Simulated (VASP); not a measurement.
# HfRu: cell size against the level of theory, part 2 of 3

How close do the usual functionals, with and without dispersion, come to the cell of HfRu? LASPH is on for some levels and off for others; the table marks which. The start is a cell from a database of measured crystal structures.

VASP 6.6.1, plane waves and PAW; the level of theory is named at each step.

Still holding for the runs below: The k-mesh is coarse for a metal.

So far. Step 2 (Relaxation with PBEsol): It ends with forces that vanish by symmetry and a pressure of 0.00 GPa. The volume lies -2.6 % from that of the database's start, which holds the thermal and zero-point expansion of its experiment. The conventional cell has a = 3.205 Å.

**3. Relaxation with LDA**

This step: LDA; plane waves and PAW (Hf_pv, Ru_pv) (VASP 6.6.1).

LDA, the lowest rung, knows the local density alone.

Input file INCAR:

```
SYSTEM = HfRu
PREC = Accurate
ENCUT = 520
EDIFF = 1E-06
NELM = 100
ISMEAR = -1
SIGMA = 0.05
LREAL = .FALSE.
ALGO = Normal
GGA = CA
NBANDS = 18
LORBIT = 11
LWAVE = .FALSE.
LCHARG = .FALSE.
KPAR = 2
IBRION = 2
NSW = 60
ISIF = 3
EDIFFG = -0.01
```

Input file POSCAR:

```
HfRu
1.0
    3.2330000000      0.0000000000      0.0000000000
    0.0000000000      3.2330000000      0.0000000000
    0.0000000000      0.0000000000      3.2330000000
Hf Ru
1 1
Direct
    0.0000000000      0.0000000000      0.0000000000
    0.5000000000      0.5000000000      0.5000000000
```

Input file KPOINTS:

```
Automatic mesh
0
Gamma
7 7 7
0 0 0
```

PAW data sets: Hf_pv and Ru_pv (PBE family, release 64).

Command:

```sh
$ mpirun -np 2 vasp_std
```

The log of the run:

```text
[banner, memory and clock lines left out]
running    2 mpi-ranks, on    1 nodes
 distrk:  each k-point on    1 cores,    2 groups
 distr:  one band on    1 cores,    1 groups

 POSCAR found type information on POSCAR HfRu
 POSCAR found :  2 types and       2 ions
 [... a notice as in an earlier step ...]

 LDA part: xc-table for (Slater(with rela. corr.)+CA(PZ))
 , standard interpolation
 POSCAR, INCAR and KPOINTS ok, starting setup
 FFT: planning ... GRIDC
 FFT: planning ... GRID_SOFT
 FFT: planning ... GRID
 WAVECAR not read
 entering main loop
       N       E                     dE             d eps       ncg     rms          rms(c)
DAV:   1     0.165142170483E+03    0.16514E+03   -0.14048E+04   720   0.135E+03
DAV:   2    -0.200950281156E+02   -0.18524E+03   -0.18229E+03   838   0.378E+02
DAV:   3    -0.241212836520E+02   -0.40263E+01   -0.39922E+01   816   0.513E+01
DAV:   4    -0.241565686188E+02   -0.35285E-01   -0.35268E-01   874   0.477E+00
DAV:   5    -0.241571347837E+02   -0.56616E-03   -0.56615E-03   820   0.533E-01    0.644E+01
DAV:   6    -0.233510646633E+02    0.80607E+00   -0.37074E+00   754   0.136E+01    0.308E+01
DAV:   7    -0.237658462673E+02   -0.41478E+00   -0.86172E+00   764   0.138E+01    0.252E+01
DAV:   8    -0.230039897706E+02    0.76186E+00   -0.49503E+00   744   0.121E+01    0.355E+00
DAV:   9    -0.230010824446E+02    0.29073E-02   -0.86204E-02   772   0.239E+00    0.234E+00
DAV:  11    -0.230001061521E+02   -0.89535E-05   -0.20988E-04   828   0.887E-02    0.379E-02
   1 F= -.23000098E+02 E0= -.22997680E+02  d E =-.230001E+02
 curvature:   0.00 expect dE= 0.000E+00 dE for cont linesearch  0.000E+00
 trial: gam= 0.00000 g(F)=  0.000E+00 g(S)=  0.299E+00 ort = 0.000E+00 (trialstep = 0.100E+01)
 search vector abs. value=  0.299E+00
 bond charge predicted
       N       E                     dE             d eps       ncg     rms          rms(c)
DAV:   1    -0.314403263504E+02   -0.84402E+01   -0.15292E+02   728   0.119E+02    0.533E+01
DAV:   2    -0.267927130788E+02    0.46476E+01   -0.10206E+02   742   0.675E+01    0.308E+01
DAV:   3    -0.231042252348E+02    0.36885E+01   -0.19439E+01   748   0.290E+01    0.622E+00
DAV:   4    -0.228134942738E+02    0.29073E+00   -0.99189E-01   756   0.796E+00    0.448E+00
DAV:   5    -0.227853128126E+02    0.28181E-01   -0.72636E-02   808   0.185E+00    0.337E+00
DAV:   6    -0.227835826184E+02    0.17302E-02   -0.42601E-02   784   0.162E+00    0.106E+00
DAV:   7    -0.227826503618E+02    0.93226E-03   -0.12656E-02   784   0.600E-01    0.338E-01
DAV:   8    -0.227826637114E+02   -0.13350E-04   -0.31142E-04   880   0.142E-01    0.249E-01
DAV:   9    -0.227825771745E+02    0.86537E-04   -0.26088E-04   782   0.764E-02    0.151E-01
DAV:  10    -0.227825721664E+02    0.50081E-05   -0.28530E-05   822   0.344E-02    0.574E-02
DAV:  11    -0.227825722423E+02   -0.75938E-07   -0.12234E-06   420   0.824E-03
   2 F= -.22782572E+02 E0= -.22778332E+02  d E =0.217526E+00
[...]
3 F= -.23048265E+02 E0= -.23045842E+02  d E =-.481664E-01
 curvature:  -0.14 expect dE=-0.114E-03 dE for cont linesearch -0.114E-03
 ZBRENT: interpolating
 opt :   0.3129  next Energy=   -23.048374 (dE=-0.483E-01)
 bond charge predicted
       N       E                     dE             d eps       ncg     rms          rms(c)
DAV:   1    -0.230503032409E+02   -0.20384E-02   -0.31523E-02   732   0.171E+00    0.760E-01
DAV:   2    -0.230503885906E+02   -0.85350E-04   -0.39178E-02   756   0.114E+00    0.650E-01
DAV:   3    -0.230484279514E+02    0.19606E-02   -0.11959E-02   756   0.587E-01    0.647E-02
DAV:   4    -0.230483826429E+02    0.45309E-04   -0.32380E-04   762   0.138E-01    0.334E-02
DAV:   5    -0.230483822860E+02    0.35692E-06   -0.95110E-06   826   0.189E-02
   4 F= -.23048382E+02 E0= -.23045953E+02  d E =-.482840E-01
 curvature:  -0.13 expect dE=-0.141E-05 dE for cont linesearch -0.141E-05
 trial: gam=-0.00588 g(F)=  0.164E-65 g(S)=  0.105E-04 ort = 0.177E-02 (trialstep = 0.863E+00)
 search vector abs. value=  0.468E-09
 reached required accuracy - stopping structural energy minimisation
```

Run time: 34 s. Hardware: 2 MPI ranks of AMD EPYC 7R43, shared host; peak memory 0.22 GiB.

From OUTCAR (step 3):

```text
The static configuration has the point symmetry O_h .

 Found     20 irreducible k-points:

   NELECT =      24.0000    total number of electrons

 E-fermi :   8.7957

 k-point     1 :       0.0000    0.0000    0.0000
  band No.  band energies     occupation
    ...
      8       3.5322      2.00000
      9       3.5322      2.00000
     10       7.0804      2.00000
     11       7.0804      2.00000
     12       7.0804      2.00000
     13      10.9390      0.00000
     14      10.9390      0.00000
     15      14.7210      0.00000
     16      14.7210      0.00000
     17      14.7210      0.00000
    ...

 k-point     2 :       0.1429    0.0000    0.0000
  band No.  band energies     occupation
    ...
      8       3.7496      2.00000
      9       3.8817      2.00000
     10       7.0341      2.00000
     11       7.0341      2.00000
     12       7.2060      2.00000
     13      10.4070      0.00000
     14      11.1080      0.00000
     15      13.2249      0.00000
     16      13.2249      0.00000
     17      14.4127      0.00000
    ...

  Total       -0.0120389     -0.0120389     -0.0120389      0.0000000      0.0000000     -0.0000000
  in kB       -0.5979111     -0.5979111     -0.5979111      0.0000000      0.0000000     -0.0000000
  external PRESSURE =      -0.5979111 kB  Pullay stress =       0.0000000 kB

  energy-cutoff  :      520.00
  volume of cell :       32.26
      direct lattice vectors                 reciprocal lattice vectors
     3.183370099  0.000000000 -0.000000000     0.314132498 -0.000000000 -0.000000000
     0.000000000  3.183370099 -0.000000000    -0.000000000  0.314132498  0.000000000
     0.000000000  0.000000000  3.183370099     0.000000000  0.000000000  0.314132498

 POSITION                                       TOTAL-FORCE (eV/Angst)
 -----------------------------------------------------------------------------------
      0.00000      0.00000      0.00000        -0.000000      0.000000      0.000000
      1.59169      1.59169      1.59169         0.000000      0.000000      0.000000
 -----------------------------------------------------------------------------------
    total drift:                                0.000000     -0.000000     -0.000000

  FREE ENERGIE OF THE ION-ELECTRON SYSTEM (eV)
  ---------------------------------------------------
  free  energy   TOTEN  =       -23.0483822860 eV

  energy  without entropy=      -23.0435242086  energy(sigma->0) =      -23.04595325

 total charge
# of ion       s       p       d       tot
------------------------------------------
    1        0.412   6.616   1.650   8.678
    2        0.388   6.241   6.162  12.792
--------------------------------------------------
tot          0.801  12.858   7.812  21.470

[... 8 parts as in an earlier step ...]

[... 5 further parts left out ...]
```

CONTCAR:

```
HfRu
   1.00000000000000
     3.1833700989122224    0.0000000000000000   -0.0000000000000000
     0.0000000000000000    3.1833700989122224   -0.0000000000000000
     0.0000000000000000    0.0000000000000000    3.1833700989122224
  Hf              Ru
     1     1
Direct
     0.0000000000000000    0.0000000000000000    0.0000000000000000
     0.5000000000000000    0.5000000000000000    0.5000000000000000
```

The PAW data sets were made with PBE, though LDA sets exist; this is a small mismatch.

Step by step:

```
step  energy less that of the first step (eV)  largest force (eV/Å)  pressure (GPa)  volume (Å³)
   1                                   0.0000                0.0000           -9.64        33.79
   2                                   0.2175                0.0000           28.62        29.06
   3                                  -0.0482                0.0000           -0.52        32.33
   4                                  -0.0483                0.0000           -0.06        32.26
```

```
conventional cell, symmetrised  before  after  change
                         a (Å)   3.233  3.183  -1.5 %
                         b (Å)   3.233  3.183  -1.5 %
                         c (Å)   3.233  3.183  -1.5 %
              volume (Å³/atom)   16.90  16.13  -4.5 %
```

Final coordinates:

```xyz
2
Lattice="3.1834 0.0000 0.0000 0.0000 3.1834 0.0000 0.0000 0.0000 3.1834" Properties=species:S:1:pos:R:3 pbc="T T T"
Hf    0.0000    0.0000    0.0000
Ru    1.5917    1.5917    1.5917
```

Numbers from this step:

```
free energy (TOTEN)             : -23.05 eV
energy at zero smearing         : -23.05 eV
Fermi energy                    : 8.796 eV
pressure                        : -0.05979 GPa
SCF cycles over all ionic steps : 39
```

It ends at 16.13 Å³/atom, -4.5 % from the start, with -0.06 GPa left. The conventional cell has a = 3.183 Å.

**4. Relaxation with PBE**

This step: PBE; plane waves and PAW (Hf_pv, Ru_pv) (VASP 6.6.1).

PBE, the usual starting point, adds the gradient of the density.

INCAR: that of step 3 with these lines changed.

```diff
@@ -9,3 +9,3 @@
 ALGO = Normal
-GGA = CA
+GGA = PE
 NBANDS = 18
```

POSCAR is that of step 3.

KPOINTS is that of step 3.

Command:

```sh
$ mpirun -np 2 vasp_std
```

The log of the run:

```text
[banner, memory and clock lines left out]
running    2 mpi-ranks, on    1 nodes
[...]
LDA part: xc-table for (Slater+PW92), standard interpolation
 POSCAR, INCAR and KPOINTS ok, starting setup
[...]
entering main loop
       N       E                     dE             d eps       ncg     rms          rms(c)
DAV:   1     0.167872193425E+03    0.16787E+03   -0.14096E+04   720   0.135E+03
DAV:   2    -0.176015609487E+02   -0.18547E+03   -0.18255E+03   828   0.379E+02
DAV:   3    -0.215947378954E+02   -0.39932E+01   -0.39609E+01   818   0.513E+01
DAV:   4    -0.216293234705E+02   -0.34586E-01   -0.34570E-01   870   0.479E+00
[...]
DAV:  11    -0.207558494465E+02    0.64212E-05   -0.14274E-04   782   0.775E-02    0.154E-01
DAV:  12    -0.207558464665E+02    0.29800E-05   -0.26961E-05   790   0.318E-02    0.660E-03
DAV:  13    -0.207558464189E+02    0.47573E-07   -0.15212E-06   596   0.850E-03
   1 F= -.20755846E+02 E0= -.20753639E+02  d E =-.207558E+02
[...]
2 F= -.20749224E+02 E0= -.20747488E+02  d E =0.662211E-02
 trial-energy change:    0.006622  1 .order    0.006361   -0.012837    0.025558
 step:   0.3254(harm=  0.3343)  dis= 0.00000  next Energy=   -20.757926 (dE=-0.208E-02)
[...]
N       E                     dE             d eps       ncg     rms          rms(c)
DAV:   1    -0.209498504386E+02   -0.20063E+00   -0.31032E+00   724   0.166E+01    0.724E+00
DAV:   2    -0.209821352635E+02   -0.32285E-01   -0.42491E+00   746   0.113E+01    0.708E+00
DAV:   3    -0.207626656621E+02    0.21947E+00   -0.12800E+00   754   0.597E+00    0.695E-01
DAV:   4    -0.207576710314E+02    0.49946E-02   -0.34414E-02   756   0.135E+00    0.411E-01
DAV:   5    -0.207577539263E+02   -0.82895E-04   -0.89320E-04   886   0.186E-01    0.417E-01
DAV:   6    -0.207579151457E+02   -0.16122E-03   -0.20363E-04   816   0.882E-02    0.403E-02
DAV:   7    -0.207579156543E+02   -0.50859E-06   -0.19203E-05   908   0.210E-02    0.186E-02
DAV:   8    -0.207579145229E+02    0.11314E-05   -0.14363E-06   448   0.702E-03    0.113E-03
DAV:   9    -0.207579145510E+02   -0.28117E-07   -0.10021E-07   366   0.202E-03
   3 F= -.20757915E+02 E0= -.20755860E+02  d E =-.206813E-02
[...]
reached required accuracy - stopping structural energy minimisation
```

Wall time 21 s (2 MPI ranks); peak memory 0.21 GiB; 40 s of CPU time.

Parts of OUTCAR (step 4):

```text
  Total        0.0014019      0.0014019      0.0014019      0.0000000      0.0000000     -0.0000000
  in kB        0.0658135      0.0658135      0.0658135      0.0000000      0.0000000     -0.0000000
  external PRESSURE =       0.0658135 kB  Pullay stress =       0.0000000 kB

 POSITION                                       TOTAL-FORCE (eV/Angst)
 -----------------------------------------------------------------------------------
      0.00000      0.00000      0.00000        -0.000000     -0.000000      0.000000
      1.62184      1.62184      1.62184         0.000000      0.000000      0.000000
 -----------------------------------------------------------------------------------
    total drift:                                0.000000      0.000000     -0.000000

  FREE ENERGIE OF THE ION-ELECTRON SYSTEM (eV)
  ---------------------------------------------------
  free  energy   TOTEN  =       -20.7579145510 eV

  energy  without entropy=      -20.7538045089  energy(sigma->0) =      -20.75585953

[... 2 parts as in an earlier step ...]

[... 2 further parts left out ...]
[key lines of the parts left out:]
E-fermi :   8.4801
```

Step by step:

```
step  energy less that of the first step (eV)  largest force (eV/Å)  pressure (GPa)  volume (Å³)
   1                                   0.0000                0.0000            2.00        33.79
   2                                   0.0066                0.0000           -3.86        34.83
   3                                  -0.0021                0.0000            0.01        34.13
```

```
conventional cell, symmetrised  before  after  change
                         a (Å)   3.233  3.244  +0.3 %
                         b (Å)   3.233  3.244  +0.3 %
                         c (Å)   3.233  3.244  +0.3 %
              volume (Å³/atom)   16.90  17.06  +1.0 %
```

The relaxed structure:

```xyz
2
Lattice="3.2437 0.0000 0.0000 0.0000 3.2437 0.0000 0.0000 0.0000 3.2437" Properties=species:S:1:pos:R:3 pbc="T T T"
Hf    0.0000    0.0000    0.0000
Ru    1.6218    1.6218    1.6218
```

It ends at 17.06 Å³/atom, +1.0 % from the start, with 0.01 GPa left. The conventional cell has a = 3.244 Å.

**5. Relaxation with r2SCAN**

This step: r2SCAN; plane waves and PAW (Hf_pv, Ru_pv) (VASP 6.6.1).

r2SCAN adds the kinetic-energy density, costs more than a GGA and is run with LASPH.

INCAR: that of step 4 with these lines changed.

```diff
@@ -9,3 +9,4 @@
 ALGO = Normal
-GGA = PE
+METAGGA = R2SCAN
+LASPH = .TRUE.
 NBANDS = 18
```

POSCAR is that of step 4.

KPOINTS is that of step 4.

Command:

```sh
$ mpirun -np 2 vasp_std
```

The log of the run:

```text
[banner, memory and clock lines left out]
running    2 mpi-ranks, on    1 nodes
[...]
[... a notice as in an earlier step ...]

 LDA part: xc-table for (None), standard interpolation
 POSCAR, INCAR and KPOINTS ok, starting setup
[...]
entering main loop
       N       E                     dE             d eps       ncg     rms          rms(c)
DAV:   1     0.116493087175E+03    0.11649E+03   -0.14488E+04   720   0.139E+03
DAV:   2    -0.758149555373E+02   -0.19231E+03   -0.18929E+03   832   0.391E+02
DAV:   3    -0.801416888914E+02   -0.43267E+01   -0.42925E+01   822   0.540E+01
DAV:   4    -0.801826548768E+02   -0.40966E-01   -0.40947E-01   926   0.514E+00
[...]
DAV:  12    -0.723963745181E+02   -0.24629E-04   -0.20502E-04   762   0.115E-01    0.108E-01
DAV:  13    -0.723963672332E+02    0.72849E-05   -0.10850E-05   840   0.263E-02    0.101E-02
DAV:  14    -0.723963672179E+02    0.15284E-07   -0.44128E-07   430   0.533E-03
   1 F= -.72396367E+02 E0= -.72394936E+02  d E =-.723964E+02
[...]
2 F= -.72393409E+02 E0= -.72391726E+02  d E =0.295864E-02
 trial-energy change:    0.002959  1 .order    0.002822   -0.004285    0.009928
 step:   0.2896(harm=  0.3015)  dis= 0.00000  next Energy=   -72.396984 (dE=-0.617E-03)
[...]
N       E                     dE             d eps       ncg     rms          rms(c)
DAV:   1    -0.724657725111E+02   -0.72363E-01   -0.11508E+00   728   0.105E+01    0.466E+00
DAV:   2    -0.724642369770E+02    0.15355E-02   -0.13829E+00   756   0.673E+00    0.366E+00
DAV:   3    -0.723965396807E+02    0.67697E-01   -0.41138E-01   754   0.332E+00    0.374E-01
DAV:   4    -0.723969861419E+02   -0.44646E-03   -0.91742E-03   770   0.719E-01    0.192E-01
DAV:   5    -0.723969151359E+02    0.71006E-04   -0.77609E-04   810   0.166E-01    0.123E-01
DAV:   6    -0.723969440423E+02   -0.28906E-04   -0.70072E-05   948   0.505E-02    0.665E-02
DAV:   7    -0.723969559150E+02   -0.11873E-04   -0.15625E-05   840   0.233E-02    0.213E-02
DAV:   8    -0.723969570321E+02   -0.11172E-05   -0.82710E-07   580   0.461E-03    0.869E-03
DAV:   9    -0.723969576385E+02   -0.60633E-06   -0.11229E-07   390   0.270E-03
   3 F= -.72396958E+02 E0= -.72395469E+02  d E =-.590421E-03
[...]
reached required accuracy - stopping structural energy minimisation
```

The job ended after 2.1 min (2 MPI ranks; peak memory 0.23 GiB; 4.2 min of CPU time).

From OUTCAR (step 5):

```text
  Total       -0.0090681     -0.0090681     -0.0090681      0.0000000      0.0000000     -0.0000000
  in kB       -0.4321433     -0.4321433     -0.4321433      0.0000000      0.0000000     -0.0000000
  external PRESSURE =      -0.4321433 kB  Pullay stress =       0.0000000 kB

 POSITION                                       TOTAL-FORCE (eV/Angst)
 -----------------------------------------------------------------------------------
      0.00000      0.00000      0.00000         0.000000      0.000000      0.000000
      1.61375      1.61375      1.61375        -0.000000      0.000000      0.000000
 -----------------------------------------------------------------------------------
    total drift:                                0.000000     -0.000000     -0.000000

  FREE ENERGIE OF THE ION-ELECTRON SYSTEM (eV)
  ---------------------------------------------------
  free  energy   TOTEN  =       -72.3969576385 eV

  energy  without entropy=      -72.3939802556  energy(sigma->0) =      -72.39546895

[... 2 parts as in an earlier step ...]

[... 2 further parts left out ...]
[key lines of the parts left out:]
E-fermi :   8.5620
```

(Continued in part 3 of 3.)

[Lines on the potential files, build, host, timing and source positions are cut from VASP's logs without a mark.]

[Logs are printed without paths, hosts, clocks, repeated set-up lines and the standing remarks that a program may print on its own settings, such as how far it seeks lower states.]

[Hosts, paths, dates, database ids (printed as entryN), source tags and the programs' standing remarks are cut or masked in the printed files.]

[A measured line is paired with the nearest computed mode of its activity, which favours agreement.]

[In band tables of VASP the shares of atoms and orbitals are scaled to a sum of 1 inside the atoms' spheres.]
